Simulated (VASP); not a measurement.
A run of VASP 6.6.1 is set up as follows.

The input INCAR:

```
SYSTEM = C
ALGO = Normal
AMIX = 0.2
EDIFF = 1E-7
ENCUT = 520
GGA = PE
ISIF = 2
ISMEAR = 0
LASPH = .TRUE.
LCHARG = .FALSE.
LREAL = .FALSE.
LWAVE = .FALSE.
NBANDS = 11
NELM = 100
PREC = Accurate
SIGMA = 0.02
```

File KPOINTS:

```
k-points
0
G
  14 14 14
  0 0 0
```

Contents of POSCAR:

```
C                                       
1.0
    0.0000000000      1.7502351768      1.7502351768
    1.7502351768      0.0000000000      1.7502351768
    1.7502351768      1.7502351768      0.0000000000
  C             
     2
Direct
     0.0000000000000000    0.0000000000000000    0.0000000000000000
     0.2500000000000000    0.2500000000000000    0.2500000000000000
```

Potentials or basis: VASP PAW PBE potentials, release 64 (C).

Run with:

```bash
$ cat potpaw_PBE.64/C/POTCAR > POTCAR
$ mpirun -np 1 vasp_std > vasp.out
```

Estimate the band gap on the k mesh.

4.26 eV, indirect (least direct gap 5.75 eV).

Predict the pressure.

30.1 GPa.

Caveat: the pressure on the cell as given is tens of GPa. A k mesh can miss the band edges.

Cost: the PBE single point behind this (2 atoms in its input) took 10 s (wall time) on one MPI rank of AMD EPYC 7R13 (Zen 3). The host was shared with other jobs, which can slow a run.
